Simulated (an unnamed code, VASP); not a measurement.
**PbC2: VASP beside the unnamed code**

One calculation is typed for both programs; each brings its own data sets and cutoff. How far apart do they land? The cell is invented: As first built, before any earlier steps moved the atoms (in the runner's words): it takes the CaC2 structure with some of its atoms replaced by other elements, volume scaled by an estimate. It may not be a known or stable phase. The cell is taken from a series of VASP runs on this material, whose earlier steps may have relaxed, scaled or displaced it; both programs get it as it stands. Other levels of theory on this material are compared in a session of their own.

Main program and level: unnamed code; plane waves, with VASP 6.6.1 beside it; band structure at r2SCAN and band structure at r2SCAN, spin-orbit coupling.

## (1) Starting point

Symmetry: I4/mmm, No. 139, tetragonal system. The conventional cell has a = 4.128 Å, b = 4.128 Å, c = 6.755 Å, α = 90.00°, β = 90.00°, γ = 90.00°. Nearest to Pb lie 2 C at 2.74 Å. C has 1 C at 1.27 Å and 1 Pb at 2.74 Å nearest. As first built, before any earlier steps moved the atoms (in the runner's words): sites of the CaC2 structure (space group 139) filled with other elements, volume scaled by an estimate. Farther neighbours are not listed.

## (2) the unnamed code: band structure, r2SCAN

The unnamed code runs on its default PAW (the set named soft_2) files.

The same path points are solved in both programs, so levels can be compared one by one.

Contents of input.yaml:

```yaml
crystal:
  lattice:
    - [-2.0641848795, 2.0641848795, 3.3773085415]
    - [2.0641848795, -2.0641848795, 3.3773085415]
    - [2.0641848795, 2.0641848795, -3.3773085415]
  atoms:
    - { symbol: Pb, position: [0.0, 0.0, 0.0] }
    - { symbol: C, position: [0.5940435273, 0.5940435273, 0.0] }
    - { symbol: C, position: [0.4059564727, 0.4059564727, 0.0] }
hamiltonian:
  xc: r2scan
  pseudopotentials: { kind: paw }
kpoints:
  mp_grid: { grid: [5, 5, 5] }
  band_path:
    path:
      - [0.0, 0.0, 0.0]
      - [0.0, 0.0, 0.2]
      - [0.0, 0.0, 0.4]
      - [-0.0249, 0.0249, 0.5]
      - [-0.09961, 0.09961, 0.5]
      - [-0.17433, 0.17433, 0.5]
      - [-0.22854, 0.22854, 0.45824]
      - [-0.29119, 0.29119, 0.39559]
      - [-0.34339, 0.34339, 0.34339]
      - [-0.20603, 0.20603, 0.20603]
      - [-0.13736, 0.13736, 0.13736]
      - [-0.06868, 0.06868, 0.06868]
      - [0.06667, 0.06667, -0.06667]
      - [0.26667, 0.26667, -0.26667]
      - [0.46667, 0.46667, -0.46667]
      - [0.45824, 0.54176, -0.45824]
      - [0.39559, 0.60441, -0.39559]
      - [0.34339, 0.65661, -0.34339]
      - [0.20603, 0.59397, -0.20603]
      - [0.06868, 0.53132, -0.06868]
      - [0.0, 0.5, 0.0]
      - [0.03333, 0.46667, 0.03333]
      - [0.13333, 0.36667, 0.13333]
      - [0.23333, 0.26667, 0.23333]
      - [0.31667, 0.31667, 0.13353]
      - [0.41667, 0.41667, -0.04119]
      - [0.5, 0.5, -0.18678]
      - [0.5, 0.5, -0.31207]
      - [0.5, 0.5, -0.43736]
      - [0.03333, 0.03333, 0.46667]
      - [0.13333, 0.13333, 0.36667]
      - [0.25, 0.25, 0.25]
    npoints: 1
scf:
  occupations: { method: gaussian, width: 0.02 }
  n_extra_bands: 7
output:
  forces: true
  stress: true
  eigenvalues: true
```

Run with:

```console
$ dft run input.yaml --threads 2 --pin off --max-ram 4608MiB --backend cpu --events-out ev --progress --plain --runs-dir out
```

Numbers of over 12 decimals in the logs are rounded to 6 here.

The log of the run:

```text
scf.n_extra_bands = 7 over 11 filled bands (N_el = 22.0): the run solves 18 bands
Engine: dft, aarch64-unknown-linux-gnu
Pseudopotentials: kind: paw
Pseudopotential: Pb, paw, valence charge 14, recommended cutoff 500 eV (meta_gga), Pb.paw
Pseudopotential: C, paw, valence charge 4, recommended cutoff 500 eV (meta_gga), C.paw
Functional definition: r2SCAN
  parameter k0 = 0.174
  parameter k1 = 0.065
  parameter a1 = 4.9479
  exchange = r2scan_x(k0 = k0, k1 = k1, a1 = a1)
  correlation = r2scan_c
Crystal: 3 atoms, lattice volume = 57.561 Å³
Basis set: ecut = 500 eV, 1477 PW (Γ), exchange–correlation on 144×144×144 points (64 copies of the dense FFT grid, shifted against one another)
Bands: 18, of which v1, the nominal top of the filled ones, is band 11 counted from 1 (10 counted from 0)
Symmetry: 16 space group operations
Space group: I4/mmm (ITA 139), of the structure as read, at distance tolerance 3.9e-5 Å
k-points: 18 of 125
Non-local potential: Pb, projectors of the file, l = 0: 2, l = 1: 2, l = 2: 2, l = 3: 2
Non-local potential: C, projectors of the file, l = 0: 2, l = 1: 2, l = 2: 1
PAW form: soft (Blöchl's): semilocal exchange-correlation on the pseudo side does not see the compensation charge
PAW frozen core: Pb, regenerated for the run's functional (the file was generated under x = pbe(κ = 0.804, μ = 0.219515), c = pbe(β = 0.066725))
PAW frozen core: C, regenerated for the run's functional (the file was generated under x = pbe(κ = 0.804, μ = 0.219515), c = pbe(β = 0.066725))
PAW one-centre angular grid: Pb, 590 points (default); XC on 160 Gauss nodes
PAW one-centre angular grid: C, 302 points (default); XC on 239 of its mesh's 2573 points in the sphere
Initial density: superposition of atomic densities (neutral atoms: chi_scale 0, normalization atom), corrected by the library's trained network
Initial wavefunctions: pseudopotential atomic-orbital guess
Functional: x = r2scan, c = r2scan; τ floored in thin density (d = 2e-4 eV/Å³)
SCF iter   1: F=—  HF=-12420.645341 eV  |F-HF|=—  |Δ(HF+E_count)|=         —  Δρ=6.26e-3  dr2=1.12e-2  dr2_τ=2.56e-1  ethr=1.77e-3  ⟨swp⟩=6.7  Hψ=1803  notcnv=0
preconditioner: auto → none  [insulator: Δε(μ)=2.447 eV  Ē_g=17.487 eV  σ=0.020 eV  W_gap=1.00  n_scr=14 (ndim 8)  ℏωp=23.0 eV  f_vac=0.007  D(μ)=0.00/eV (n_scr^D=0)  ε∞_Penn≈2.7]
SCF iter   2: F=—  HF=-12420.646650 eV  |F-HF|=—  |Δ(HF+E_count)|=   1.31e-3  Δρ=3.06e-3  dr2=1.94e-3  dr2_τ=1.52e-4  ethr=5.09e-5  ⟨swp⟩=2.2  Hψ=764  notcnv=0  defer=31
SCF iter   3: F=—  HF=-12420.645353 eV  |F-HF|=—  |Δ(HF+E_count)|=   1.30e-3  Δρ=9.42e-4  dr2=1.92e-4  dr2_τ=1.42e-5  ethr=8.80e-6  ⟨swp⟩=2.6  Hψ=474  notcnv=0  defer=31
SCF iter   4: F=—  HF=-12420.645270 eV  |F-HF|=—  |Δ(HF+E_count)|=   8.23e-5  Δρ=2.81e-4  dr2=7.21e-5  dr2_τ=8.59e-6  ethr=8.71e-7  ⟨swp⟩=2.9  Hψ=488  notcnv=0  defer=31
SCF iter   5: F=—  HF=-12420.645252 eV  |F-HF|=—  |Δ(HF+E_count)|=   1.80e-5  Δρ=5.58e-5  dr2=7.24e-7  dr2_τ=8.65e-8  ethr=3.28e-7  ⟨swp⟩=2.1  Hψ=372  notcnv=0  defer=31
SCF iter   6: F=-12420.645253 eV  HF=-12420.645253 eV  |F-HF|=2.19e-8  |Δ(HF+E_count)|=   5.69e-7  Δρ=1.52e-5  dr2=7.54e-8  dr2_τ=5.92e-9  ethr=4.55e-10  ⟨swp⟩=9.9  Hψ=1789  notcnv=0
SCF 1 converged in 6 iterations: F = -12420.645253 eV  dr2 = 7.54e-8
  greatest PAW one-centre occupation: 0.982 electrons in one spin orbital (limit 2), on the Pb atom at site 0 (counted from 0), in its partial waves of l = 2
NSCF: frozen V_eff on 32 k-points
SCF converged after 6 iterations
Free energy (F): -12420.645253 eV
Harris-Foulkes:  -12420.645253 eV  (|F-HF|=2.19e-8)
Internal energy: -12420.645253 eV  (E = F + TS)
E sigma→0 (E₀):  -12420.645253 eV
Fermi energy:    7.272377 eV
--- Per-component energies (eV) ---
  E_band       = -99.875483
  E_kinetic    = 454.328970
  E_local      = -1395.991551  (includes V_loc(G=0)·N_el)
  E_nonlocal   = 406.168458
  E_hartree    = 518.879853
  E_xc         = -300.475302
  E_vxc        = -271.733170  (∫ρ·V_xc dr)
  E_paw        = -10630.005126  (= ΣΔE_a)
  E_vpaw       = -347.929417  (= ΣTr[D̂ρ^β])
  E_aug_tail   = 0.000024  (compensation charges beyond the density's cutoff)
  E_vtau       = 17.523072  (kinetic-family band-sum trace: ∫τ·v_τ [+ j·A + Jᵃ·Aᵃ] dr)
  E_ewald      = -1474.466534
  E_core_change = 0.915955  (= ΣΔE_core)
  E_smearing   = -0.000000  (= −TS)
  E_closure    = -0.000000  (closes the sum)
  Σ components = -12420.645253   (vs F -12420.645253, Δ=0.00e0)
--- Forces (eV/Å), atoms counted from 1 ---
  atom   1  Pb     0.00000000     0.00000000     0.00000000
  atom   2  C      0.00000000     0.00000000    -0.71501082
  atom   3  C      0.00000000    -0.00000000     0.71501082
  max |Σ_I F_I| component: 2.22e-16 eV/Å
--- Stress (GPa, compression-positive) ---
       -0.849070      -0.000000       0.000000
       -0.000000      -0.849070      -0.000000
        0.000000       0.000000      -3.188970
  P = ⅓ Tr σ = -1.6290 GPa (-16.290 kbar)
--- Band table (eV; the first three rows and the last of 18) ---
  k-point 0: bands = [... 7 lower, 2.0858, 3.7595, 3.7595, 6.0262, 10.3772, 10.3772, 10.3947, 12.0592, ... 3 higher]
  k-point 1: bands = [... 7 lower, 1.7585, 3.4105, 4.3410, 5.9656, 9.5683, 9.5884, 9.6322, 11.3862, ... 3 higher]
  k-point 2: bands = [... 7 lower, 1.2206, 2.3114, 2.8367, 5.6104, 8.7388, 10.7360, 11.0192, 11.3742, ... 3 higher]
  k-point 17: bands = [... 7 lower, -0.1071, 3.2090, 3.5423, 5.3316, 10.6111, 10.7722, 11.6267, 12.2418, ... 3 higher]
```

Run time: 2.8 s. Hardware: 2 threads of Arm Neoverse V2, shared host; peak memory 0.5 GiB; 5.3 s of CPU time.

In the SCF lines HF is the Harris–Foulkes energy and dr2 the Hartree energy of the density residual, in eV; the loop may stop once dr2 is under the threshold and the program's other checks hold. Hψ counts applications of the Hamiltonian.

## (3) VASP: band structure, r2SCAN

The same cell, functional, mesh and smearing now go to VASP, with its own data sets and cutoff.

Lines of VASP's logs that name or quote its potential files are left out.

Contents of INCAR:

```
SYSTEM = PbC2
PREC = Accurate
ENCUT = 520
EDIFF = 1E-06
NELM = 100
ISMEAR = 0
SIGMA = 0.02
LREAL = .FALSE.
ALGO = Normal
METAGGA = R2SCAN
LASPH = .TRUE.
LORBIT = 11
LWAVE = .FALSE.
LCHARG = .FALSE.
KPAR = 4
```

Contents of POSCAR:

```
PbC2
1.0
   -2.0641848795      2.0641848795      3.3773085415
    2.0641848795     -2.0641848795      3.3773085415
    2.0641848795      2.0641848795     -3.3773085415
Pb C
1 2
Direct
    0.0000000000      0.0000000000      0.0000000000
    0.5940435273      0.5940435273      0.0000000000
    0.4059564727      0.4059564727      0.0000000000
```

Contents of KPOINTS:

```
Automatic mesh
0
Gamma
5 5 5
0 0 0
```

Contents of KPOINTS_OPT:

```
Line mode
16
Line-mode
Reciprocal
  0.00000000   0.00000000   0.00000000 GAMMA
  0.00000000   0.00000000   0.50000000 X

  0.00000000   0.00000000   0.50000000 X
 -0.18677800   0.18677800   0.50000000 Y

 -0.18677800   0.18677800   0.50000000 Y
 -0.34338900   0.34338900   0.34338900 S

 -0.34338900   0.34338900   0.34338900 S
  0.00000000   0.00000000   0.00000000 GAMMA

  0.00000000   0.00000000   0.00000000 GAMMA
  0.50000000   0.50000000  -0.50000000 Z

  0.50000000   0.50000000  -0.50000000 Z
  0.34338900   0.65661100  -0.34338900 S1

  0.34338900   0.65661100  -0.34338900 S1
  0.00000000   0.50000000   0.00000000 N

  0.00000000   0.50000000   0.00000000 N
  0.25000000   0.25000000   0.25000000 P

  0.25000000   0.25000000   0.25000000 P
  0.50000000   0.50000000  -0.18677800 Y1

  0.50000000   0.50000000  -0.18677800 Y1
  0.50000000   0.50000000  -0.50000000 Z

  0.00000000   0.00000000   0.50000000 X
  0.25000000   0.25000000   0.25000000 P
```

The projector-augmented-wave data sets are Pb_d and C (PBE family, release 64).

Run with:

```console
$ mpirun -np 4 vasp_std
```

The log of the run:

```text
[banner, memory and clock lines left out]
running    4 mpi-ranks, on    1 nodes
 distrk:  each k-point on    1 cores,    4 groups
 distr:  one band on    1 cores,    1 groups

 POSCAR found type information on POSCAR PbC
 POSCAR found :  2 types and       3 ions
|                                                                             |
|               ----> ADVICE to this user running VASP <----                  |
|                                                                             |
|     You enforced a specific xc type in the INCAR file but a different       |
|     [... a line on the potential file left out ...]
|     I HOPE YOU KNOW WHAT YOU ARE DOING!                                     |
|                                                                             |

 LDA part: xc-table for (None), standard interpolation
 POSCAR, INCAR and KPOINTS ok, starting setup
 FFT: planning ... GRIDC
 FFT: planning ... GRID_SOFT
 FFT: planning ... GRID
 WAVECAR not read
 entering main loop
       N       E                     dE             d eps       ncg     rms          rms(c)
DAV:   1     0.119956418910E+03    0.11996E+03   -0.11144E+04   540   0.154E+03
DAV:   2    -0.648050254811E+02   -0.18476E+03   -0.17994E+03   617   0.380E+02
DAV:   3    -0.802057193817E+02   -0.15401E+02   -0.15371E+02   701   0.110E+02
DAV:   4    -0.806002215928E+02   -0.39450E+00   -0.39430E+00   701   0.217E+01
DAV:   5    -0.806110075230E+02   -0.10786E-01   -0.10785E-01   730   0.305E+00    0.780E+00
DAV:   6    -0.727037397041E+02    0.79073E+01   -0.81319E+00   715   0.380E+01    0.392E+00
DAV:   7    -0.726032274435E+02    0.10051E+00   -0.21854E+00   760   0.106E+01    0.191E+00
DAV:   8    -0.726240602977E+02   -0.20833E-01   -0.21348E-01   729   0.476E+00    0.794E-01
DAV:   9    -0.726262257176E+02   -0.21654E-02   -0.37364E-02   561   0.195E+00    0.126E-01
DAV:  10    -0.726266270987E+02   -0.40138E-03   -0.57887E-03   736   0.913E-01    0.976E-02
DAV:  11    -0.726264750130E+02    0.15209E-03   -0.16041E-03   631   0.276E-01    0.257E-02
DAV:  12    -0.726265122341E+02   -0.37221E-04   -0.17374E-04   715   0.166E-01    0.102E-02
DAV:  13    -0.726265148561E+02   -0.26219E-05   -0.59615E-06   694   0.304E-02    0.394E-03
DAV:  14    -0.726265144266E+02    0.42945E-06   -0.83094E-07   368   0.176E-02
   1 F= -.72626514E+02 E0= -.72626514E+02  d E =-.156987E-18
 Start KPOINTS_OPT (optional k-point list driver)
k-point batch [1-18\176]
       N       E                     dE             ncg
DAV:   1     0.681403846820E+03   -0.76679E+04      540
DAV:   2    -0.257319524340E+04   -0.32546E+04      624
DAV:   3    -0.282121864507E+04   -0.24802E+03      645
DAV:   4    -0.282788065060E+04   -0.66620E+01      706
DAV:   5    -0.282811034754E+04   -0.22970E+00      730
DAV:   6    -0.282811559429E+04   -0.52467E-02      746
DAV:   7    -0.282811563678E+04   -0.42495E-04      730
DAV:   8    -0.282811563725E+04   -0.47038E-06      522
[...]
k-point batch [163-176\176]
       N       E                     dE             ncg
DAV:   1     0.324151407858E+04   -0.10799E+05      420
DAV:   2     0.792509957574E+03   -0.24490E+04      525
DAV:   3     0.626920597720E+03   -0.16559E+03      469
DAV:   4     0.622161985858E+03   -0.47586E+01      593
DAV:   5     0.622035098476E+03   -0.12689E+00      514
DAV:   6     0.622028362645E+03   -0.67358E-02      634
DAV:   7     0.622028321349E+03   -0.41296E-04      514
DAV:   8     0.622028320790E+03   -0.55886E-06      462
```

Hardware: 4 MPI ranks of Intel Xeon 6975P-C (Granite Rapids), shared host.

Parts of OUTCAR (step 3):

```text
ion  position               nearest neighbor table
   1  0.000  0.000  0.000-   2 2.74   3 2.74   2 2.99   3 2.99   2 2.99   2 2.99   2 2.99   3 2.99
                             3 2.99   3 2.99
   2  0.594  0.594  0.000-   3 1.27   1 2.74   1 2.99   1 2.99   1 2.99   1 2.99
   3  0.406  0.406  0.000-   2 1.27   1 2.74   1 2.99   1 2.99   1 2.99   1 2.99

  LATTYP: Found a body centered tetragonal cell.
 ALAT       =     4.1283697590
 C/A-ratio  =     1.6361463428

 Subroutine GETGRP returns: Found 16 space group operations
 (whereof 16 operations were pure point group operations)

The static configuration has the point symmetry D_4h.

 Found     18 irreducible k-points:

   k-points           NKPTS =     18   k-points in BZ     NKDIM =     18   number of bands    NBANDS=     15

   dimension x,y,z NGX =    36 NGY =   36 NGZ =   36
   dimension x,y,z NGXF=    72 NGYF=   72 NGZF=   72

   ENCUT  =  520.0 eV  38.22 Ry    6.18 a.u.   8.30  8.30  8.30*2*pi/ulx,y,z

   NELECT =      22.0000    total number of electrons

 k-points in reciprocal lattice and weights: Automatic mesh
   0.00000000  0.00000000  0.00000000       0.008
   0.20000000  0.00000000  0.00000000       0.064
   0.40000000  0.00000000 -0.00000000       0.064
   0.20000000  0.20000000  0.00000000       0.064
   0.40000000  0.20000000 -0.00000000       0.128
  -0.40000000  0.20000000  0.00000000       0.128
  -0.20000000  0.20000000  0.00000000       0.032
   0.40000000  0.40000000 -0.00000000       0.064
  -0.40000000  0.40000000  0.00000000       0.032
[...]
-0.40000000  0.40000000  0.40000000       0.032
  -0.40000000 -0.40000000  0.40000000       0.016

 average (electrostatic) potential at core
       1 -99.3204       2 -52.0250       3 -52.0250

 E-fermi :   3.4713

 k-point     1 :       0.0000    0.0000    0.0000
  band No.  band energies     occupation
    ...
      7      -4.1304      2.00000
      8      -0.5672      2.00000
      9       1.0954      2.00000
     10       1.0954      2.00000
     11       3.3547      2.00000
     12       7.7233      0.00000
     13       7.7233      0.00000
     14       7.7304      0.00000
     15       9.3952      0.00000

 k-point     2 :       0.2000    0.0000    0.0000
  band No.  band energies     occupation
    ...
      7      -4.4113      2.00000
      8      -0.4927      2.00000
      9       1.1019      2.00000
     10       1.1818      2.00000
     11       2.8271      2.00000
     12       6.9022      0.00000
     13       7.6881      0.00000
     14       7.7297      0.00000
     15       9.0199      0.00000

 k-point     3 :       0.4000    0.0000   -0.0000
  band No.  band energies     occupation
    ...
      7      -4.8562      2.00000
      8      -0.3109      2.00000
      9       0.6123      2.00000
     10       1.3498      2.00000
     11       2.6905      2.00000
     12       5.8589      0.00000
     13       6.9636      0.00000
     14       7.1219      0.00000
     15       9.5021      0.00000

  Total       -0.3095012     -0.3095012     -0.9405049      0.0000000      0.0000000      0.0000000
  in kB       -8.6147948     -8.6147948    -26.1784369      0.0000000      0.0000000      0.0000000
  external PRESSURE =     -14.4693422 kB  Pullay stress =       0.0000000 kB

  energy-cutoff  :      520.00
  volume of cell :       57.56
      direct lattice vectors                 reciprocal lattice vectors
    -2.064184879  2.064184879  3.377308542     0.000000000  0.242226365  0.148046882
     2.064184879 -2.064184879  3.377308542     0.242226365  0.000000000  0.148046882
     2.064184879  2.064184879 -3.377308542     0.242226365  0.242226365  0.000000000

 POSITION                                       TOTAL-FORCE (eV/Angst)
 -----------------------------------------------------------------------------------
      0.00000      0.00000      0.00000         0.000000      0.000000      0.000000
      0.00000      0.00000      4.01254        -0.000000     -0.000000     -0.549921
      0.00000      0.00000      2.74208        -0.000000     -0.000000      0.549921
 -----------------------------------------------------------------------------------
    total drift:                               -0.000000      0.000000     -0.000000

  FREE ENERGIE OF THE ION-ELECTRON SYSTEM (eV)
  ---------------------------------------------------
  free  energy   TOTEN  =       -72.6265144266 eV

  energy  without entropy=      -72.6265144266  energy(sigma->0) =      -72.62651443

 total charge
# of ion       s       p       d       tot
------------------------------------------
    1        1.523   0.396   9.839  11.758
    2        0.952   1.517   0.000   2.470
    3        0.952   1.517   0.000   2.470
--------------------------------------------------
tot          3.428   3.430   9.839  16.697

[... 3 further parts left out ...]
```

The run ends at a pressure of -1.45 GPa, with forces up to 0.55 eV/Å.

## (4) Differences

Known differences besides the potentials themselves: VASP keeps PBE cores, the unnamed code makes them for the functional; the cutoff is 500 eV in the unnamed code and 520 eV in VASP. Total energies have different zeros and are not compared.

Both answers:

```
                     quantity  unnamed  VASP  difference
               pressure (GPa)   -1.63  -1.45       -0.18
gap over the path points (eV)   2.067  2.080      -0.013
```

Forces (eV/Å; atoms numbered as in POSCAR):

```
atom       unnamed x, y, z          VASP x, y, z
 Pb1   0.000, 0.000, 0.000   0.000, 0.000, 0.000
  C2  0.000, 0.000, -0.715  0.000, 0.000, -0.550
  C3   0.000, 0.000, 0.715   0.000, 0.000, 0.550
```

Levels at points of the path, from each program's valence-band top (eV; 4 filled, then empty):

```
k (reciprocal lattice)                            unnamed                               VASP
     0.000 0.000 0.000  -4.13 -2.45 -2.45 -0.19 4.16 4.16  -4.11 -2.44 -2.44 -0.18 4.18 4.18
     0.000 0.000 0.200  -4.46 -2.80 -1.87 -0.25 3.35 3.38  -4.43 -2.79 -1.86 -0.25 3.37 3.39
     0.000 0.000 0.400  -4.99 -3.90 -3.38 -0.60 2.52 4.52  -4.97 -3.90 -3.37 -0.60 2.54 4.54
    -0.025 0.025 0.500  -5.09 -4.67 -3.44 -0.55 2.42 5.17  -5.08 -4.66 -3.43 -0.55 2.43 5.18
    -0.100 0.100 0.500  -5.25 -4.56 -2.96 -0.53 2.56 4.57  -5.23 -4.55 -2.96 -0.53 2.58 4.58
    -0.174 0.174 0.500  -5.54 -4.33 -2.22 -0.55 2.88 3.77  -5.52 -4.32 -2.21 -0.55 2.90 3.78
    -0.229 0.229 0.458  -5.77 -3.99 -1.75 -0.72 3.21 3.45  -5.75 -3.98 -1.74 -0.72 3.23 3.46
    -0.291 0.291 0.396  -5.95 -3.23 -1.63 -1.06 3.54 3.55  -5.93 -3.22 -1.63 -1.05 3.55 3.57
    -0.343 0.343 0.343  -6.00 -2.69 -2.02 -1.08 3.66 3.69  -5.98 -2.68 -2.01 -1.07 3.68 3.71
    -0.206 0.206 0.206  -4.94 -2.12 -1.81 -0.24 2.62 2.65  -4.92 -2.11 -1.80 -0.24 2.63 2.67
```

The forces differ by 78 meV/Å r.m.s., which is 30.0 % of the r.m.s. force of 0.26 eV/Å (both taken over all components). Among the levels compared at these points, filled levels agree within 20 meV and empty ones within 20 meV.

[end of part 1 of 2]

[Lines on the potential files, build, host, timing and source positions are cut from VASP's logs without a mark.]

[Logs are printed without paths, hosts, clocks, repeated set-up lines and the standing remarks that a program may print on its own settings, such as how far it seeks lower states.]

[Hosts, paths, dates, database ids (printed as entryN), source tags and the programs' standing remarks are cut or masked in the printed files.]
